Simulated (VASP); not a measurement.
# ScHg (P4/mmm) in VASP: a series of runs

The runs below take ScHg through single point, with PBEsol.

Program: VASP 6.6.1. These are calculated values, not measurements. Logs are shortened: lines on timing, memory, paths and dates and some standing lists are left out, and cuts for length are marked.

### 1 The cell of the first run

Symmetry: P4/mmm, No. 123, tetragonal system. The conventional cell has a = 3.480 Å, b = 3.480 Å, c = 3.410 Å, α = 90.00°, β = 90.00°, γ = 90.00°. Sc (site symmetry 4/mmm) has 8 Hg at 2.99 Å and 6 Sc at 3.41 to 3.48 Å within 3.9 Å. Within 3.9 Å of Hg (site symmetry 4/mmm) lie 8 Sc at 2.99 Å and 6 Hg at 3.41 to 3.48 Å.

### 2 Single point, PBEsol (zz strain of -2 %)

INCAR reads:

```
  PREC = Accurate
  ENCUT = 520
  EDIFF = 1E-6
  ISMEAR = -1
  SIGMA = 0.08
  LREAL = F
  LASPH = T
  NELM = 60
  ALGO = Normal
  ISIF = 2
  LWAVE = F
  LCHARG = F
  GGA = PS
  NBANDS = 18
```

KPOINTS reads:

```
Automatic mesh
0
Gamma
  12 12 12
```

POSCAR reads:

```
ScHg
1.0
    3.4800000000      0.0000000000      0.0000000000
    0.0000000000      3.4800000000      0.0000000000
    0.0000000000      0.0000000000      3.4104000000
Sc Hg
1 1
Direct
    0.5000000000      0.5000000000      0.5000000000
    0.0000000000      0.0000000000      0.0000000000
```

Potentials or basis: VASP PAW PBE potentials, release 64 (Sc_sv, Hg).

Started as:

```
> cat potpaw_PBE.64/Sc_sv/POTCAR potpaw_PBE.64/Hg/POTCAR > POTCAR
> mpirun -np 1 vasp_std > vasp.out
```

OUTCAR:

```text
PREC = Accurate
   ENCUT = 520
   EDIFF = 1E-6
   ISMEAR = -1
   LREAL = F
   LASPH = T
   NELM = 60
   ISIF = 2
   GGA = PS

 ion  position               nearest neighbor table
   1  0.500  0.500  0.500-   2 2.99   2 2.99   2 2.99   2 2.99   2 2.99   2 2.99   2 2.99   2 2.99

   2  0.000  0.000  0.000-   1 2.99   1 2.99   1 2.99   1 2.99   1 2.99   1 2.99   1 2.99   1 2.99

  LATTYP: Found a simple tetragonal cell.
 ALAT       =     3.4800000000
 C/A-ratio  =     0.9800000000

  Lattice vectors:

 A1 = (   3.4800000000,   0.0000000000,   0.0000000000)
 A2 = (   0.0000000000,   3.4800000000,   0.0000000000)
 A3 = (   0.0000000000,   0.0000000000,   3.4104000000)

Analysis of symmetry for initial positions (statically):
=====================================================================
 Subroutine PRICEL returns:
 Original cell was already a primitive cell.

 Routine SETGRP: Setting up the symmetry group for a
 simple tetragonal supercell.

 Subroutine GETGRP returns: Found 16 space group operations
 (whereof 16 operations were pure point group operations)
 out of a pool of 16 trial point group operations.

The static configuration has the point symmetry D_4h.

Analysis of symmetry for dynamics (positions and initial velocities):
=====================================================================
 Subroutine PRICEL returns:
 Original cell was already a primitive cell.

 Routine SETGRP: Setting up the symmetry group for a
 simple tetragonal supercell.

 Subroutine GETGRP returns: Found 16 space group operations
 (whereof 16 operations were pure point group operations)
 out of a pool of 16 trial point group operations.

The dynamic configuration has the point symmetry D_4h.

 Subroutine INISYM returns: Found 16 space group operations
 (whereof 16 operations are pure point group operations),
 and found     1 'primitive' translations

----------------------------------------------------------------------------------------

                                     Primitive cell

  volume of cell :      41.3013

  direct lattice vectors                    reciprocal lattice vectors
[... 80 lines left out ...]
   ICHARG =      2    charge: 1-file 2-atom 10-const
   ISPIN  =      1    spin polarized calculation?
   LNONCOLLINEAR =      F non collinear calculations
   LSORBIT =      F    spin-orbit coupling
   LASPH  =      T    aspherical Exc in radial PAW
   ENCUT  =  520.0 eV  38.22 Ry    6.18 a.u.   6.47  6.47  6.34*2*pi/ulx,y,z
   NELM   =     60;   NELMIN=  2; NELMDL= -5     # of ELM steps
   EDIFF  = 0.1E-05   stopping-criterion for ELM
   LREAL  =      F    real-space projection
   EDIFFG = 0.1E-04   stopping-criterion for IOM
   NSW    =      0    number of steps for IOM
   IBRION =     -1    ionic relax: 0-MD 1-quasi-New 2-CG
   NFREE  =      0    steps in history (QN), initial steepest desc. (CG)
   ISIF   =      2    stress and relaxation
   ISYM   =      2    0-nonsym 1-usesym 2-fastsym
   POTIM  = 0.5000    time-step for ionic-motion
   TEBEG  =    0.0;   TEEND  =   0.0 temperature during run
   PSTRESS=    0.0 pullay stress
   NELECT =      23.0000    total number of electrons
   NUPDOWN=      -1.0000    fix difference up-down
   EMIN   =  10.00;   EMAX   =-10.00  energy-range for DOS
   EFERMI =   0.00;   METHOD = LEGACY
   ISMEAR =    -1;   SIGMA  =   0.08  broadening in eV -4-tet -1-fermi 0-gaus
   EFERMI_NEDOS =   21; number of points for ismear=-14 and -15
   IALGO  =     38    algorithm
   IMIX   =      4    mixing-type and parameters
     AMIX     =   0.40;   BMIX     =  1.00
     AMIX_MAG =   1.60;   BMIX_MAG =  1.00
  volume/ion in A,a.u.               =      20.65       139.36
  Fermi-wavevector in a.u.,A,eV,Ry     =   1.346882  2.545238 24.682203  1.814091
  Thomas-Fermi vector in A             =   2.474678
   LORBIT       =      0    0 simple, 1 ext, 2 COOP (PROOUT), +10 PAW based schemes
   GGA     = PS    functional components
   LHFCALC =     F    Hartree Fock is set to
   AEXX    =    0.0000 exact exchange contribution
   IVDW    =     0    specifies the selected vdW correction
   LEPSILON=     F    determine dielectric tensor
   LRPA    =     F    only Hartree local field effects (RPA)
 non-spin polarized calculation
  energy-cutoff  :      520.00
  volume of cell :       41.30
 maximum number of plane-waves:      1140
 NGX is ok and might be reduce to    28
   NGX = 13   NGY = 13   NGZ = 13

 number of electron      22.9999997 magnetization

 Free energy of the ion-electron system (eV)
  ---------------------------------------------------
  ext. energy  EPLUGINS =         0.00000000
  ---------------------------------------------------
  free energy    TOTEN  =        -8.27537358 eV

  energy without entropy =       -8.23018954  energy(sigma->0) =       -8.25278156

 E-fermi :   4.5871     XC(G=0): -11.2783

 val. band max:        4.5861876413   @ k =   0.3333   0.1667   0.2500
 cond. band min:       4.5934440822   @ k =   0.0000   0.0000   0.5000
 fundamental gap:      0.0072564409
 Fermi energy:         4.5870873174

 k-point     1 :       0.0000    0.0000    0.0000
  band No.  band energies     occupation
      1     -45.2214      2.00000
      2     -23.8894      2.00000
      3     -23.8894      2.00000
      4     -23.8697      2.00000
      5      -4.1622      2.00000
      6      -3.5153      2.00000
[... 481 lines left out ...]
      5      -3.3860      2.00000
      6      -3.3471      2.00000
[... 10 lines left out ...]
     17       9.3821      0.00000
     18      11.6129      0.00000

 [... further k-points ...]

------------------------ aborting loop because EDIFF is reached ----------------------------------------

  FORCE on cell =-STRESS in cart. coord.  units (eV):
  Direction    XX          YY          ZZ          XY          YZ          ZX
  --------------------------------------------------------------------------------------
  -------------------------------------------------------------------------------------
  Total        0.1909272      0.1909272      0.3873114      0.0000000      0.0000000      0.0000000
  in kB        7.4065254      7.4065254     15.0247417      0.0000000      0.0000000      0.0000000
  external PRESSURE =       9.9459309 kB  Pullay stress =       0.0000000 kB

 VOLUME and BASIS-vectors are now :
 -----------------------------------------------------------------------------
  energy-cutoff  :      520.00
  volume of cell :       41.30
      direct lattice vectors                 reciprocal lattice vectors
     3.480000000  0.000000000  0.000000000     0.287356322  0.000000000  0.000000000
     0.000000000  3.480000000  0.000000000     0.000000000  0.287356322  0.000000000
     0.000000000  0.000000000  3.410400000     0.000000000  0.000000000  0.293220737

 POSITION                                       TOTAL-FORCE (eV/Angst)
 -----------------------------------------------------------------------------------
      1.74000      1.74000      1.70520         0.000000      0.000000      0.000000
      0.00000      0.00000      0.00000         0.000000      0.000000      0.000000
 -----------------------------------------------------------------------------------
    total drift:                                0.000000      0.000000      0.000000

  FREE ENERGIE OF THE ION-ELECTRON SYSTEM (eV)
  ---------------------------------------------------
  free  energy   TOTEN  =        -8.2753735760 eV

  energy  without entropy=       -8.2301895370  energy(sigma->0) =       -8.25278156
```

Run time: 71 s. Hardware: 1 thread of Intel Xeon Platinum 8488C (Sapphire Rapids), shared host; peak memory 0.28 GiB.

What came out:

```yaml
Free_energy: -8.2754 eV
Pressure: 1.0 GPa
Band_gap_on_the_k_mesh: zero (an odd number of electrons rules out a gap without spin polarisation)
```

Levels at points of the mesh, in eV from the Fermi level:
```csv
k point,band 8,band 9,band 10,band 11,band 12,band 13,band 14,band 15,band 16,band 17
"(0.00, 0.00, 0.00)",-7.23,-7.19,-7.19,0.31,0.36,2.53,2.57,2.57,4.86,4.86
"(0.50, 0.00, 0.00)",-7.40,-7.10,-5.15,-3.97,-0.05,0.76,0.94,2.35,3.19,10.22
"(0.50, 0.50, 0.00)",-7.52,-6.71,-4.21,-1.08,-1.08,0.52,2.18,2.18,3.00,4.36
"(0.00, 0.00, 0.50)",-7.45,-7.13,-4.95,-3.90,0.01,0.75,0.75,2.29,3.40,10.09
"(0.50, 0.00, 0.50)",-7.57,-6.67,-4.04,-1.01,-0.95,0.66,2.09,2.14,3.07,4.36
"(0.50, 0.50, 0.50)",-6.69,-6.64,-1.85,-1.85,-1.83,-0.82,3.07,3.15,5.53,5.60
```

Caveat: the cell differs from its parent crystal (zz strain of -2 %); the PAW data sets were made with another functional, which shifts forces and pressure a little; spin-orbit coupling is left out, which moves the levels of the heavy elements.

### 3 Single point, PBEsol (zz strain of -1 %)

INCAR reads:

```
SYSTEM = ScHg
PREC = Accurate
ENCUT = 520
EDIFF = 1E-6
ISMEAR = -1
SIGMA = 0.08
LREAL = .FALSE.
LASPH = .TRUE.
NELM = 60
ALGO = Normal
ISIF = 2
LWAVE = .FALSE.
LCHARG = .FALSE.
GGA = PS
NBANDS = 18
```

KPOINTS reads:

```
Automatic mesh
0
G
  12 12 12
  0 0 0
```

Edit POSCAR of step 2 so:

```diff
@@ -4,3 +4,3 @@
     0.0000000000      3.4800000000      0.0000000000
-    0.0000000000      0.0000000000      3.4104000000
+    0.0000000000      0.0000000000      3.4452000000
 Sc Hg
```

Potentials or basis: VASP PAW PBE potentials, release 64 (Sc_sv, Hg).

Started as:

```
> cat potpaw_PBE.64/Sc_sv/POTCAR potpaw_PBE.64/Hg/POTCAR > POTCAR
> mpirun -np 1 vasp_std > vasp.out
```

Wall time 68 s (1 thread of Intel Xeon Platinum 8488C (Sapphire Rapids), shared host); peak memory 0.28 GiB.

The run converged. Its results:

| Item | Value |
| --- | --- |
| Free energy | -8.2781 eV |
| Pressure | 0.1 GPa |
| Band gap on the k mesh | zero (an odd number of electrons rules out a gap without spin polarisation) |

Stress tensor (GPa, compression positive):
```
-0.05  0.00  0.00
 0.00 -0.05  0.00
 0.00  0.00  0.32
```

Levels at points of the mesh, in eV from the Fermi level:
| k point | band 10 | band 11 | band 12 | band 13 | band 14 | band 15 |
| --- | --- | --- | --- | --- | --- | --- |
| (0.00, 0.00, 0.00) | -7.17 | 0.32 | 0.35 | 2.51 | 2.53 | 2.53 |
| (0.50, 0.00, 0.00) | -5.11 | -3.93 | -0.03 | 0.78 | 0.87 | 2.31 |
| (0.50, 0.50, 0.00) | -4.14 | -1.04 | -1.04 | 0.55 | 2.12 | 2.12 |
| (0.00, 0.00, 0.50) | -5.01 | -3.89 | 0.00 | 0.78 | 0.78 | 2.28 |
| (0.50, 0.00, 0.50) | -4.06 | -1.01 | -0.97 | 0.62 | 2.08 | 2.11 |
| (0.50, 0.50, 0.50) | -1.82 | -1.82 | -1.81 | -0.85 | 3.05 | 3.09 |

Caveat: the cell differs from its parent crystal (zz strain of -1 %); the PAW data sets were made with another functional, which shifts forces and pressure a little; spin-orbit coupling is left out, which moves the levels of the heavy elements.
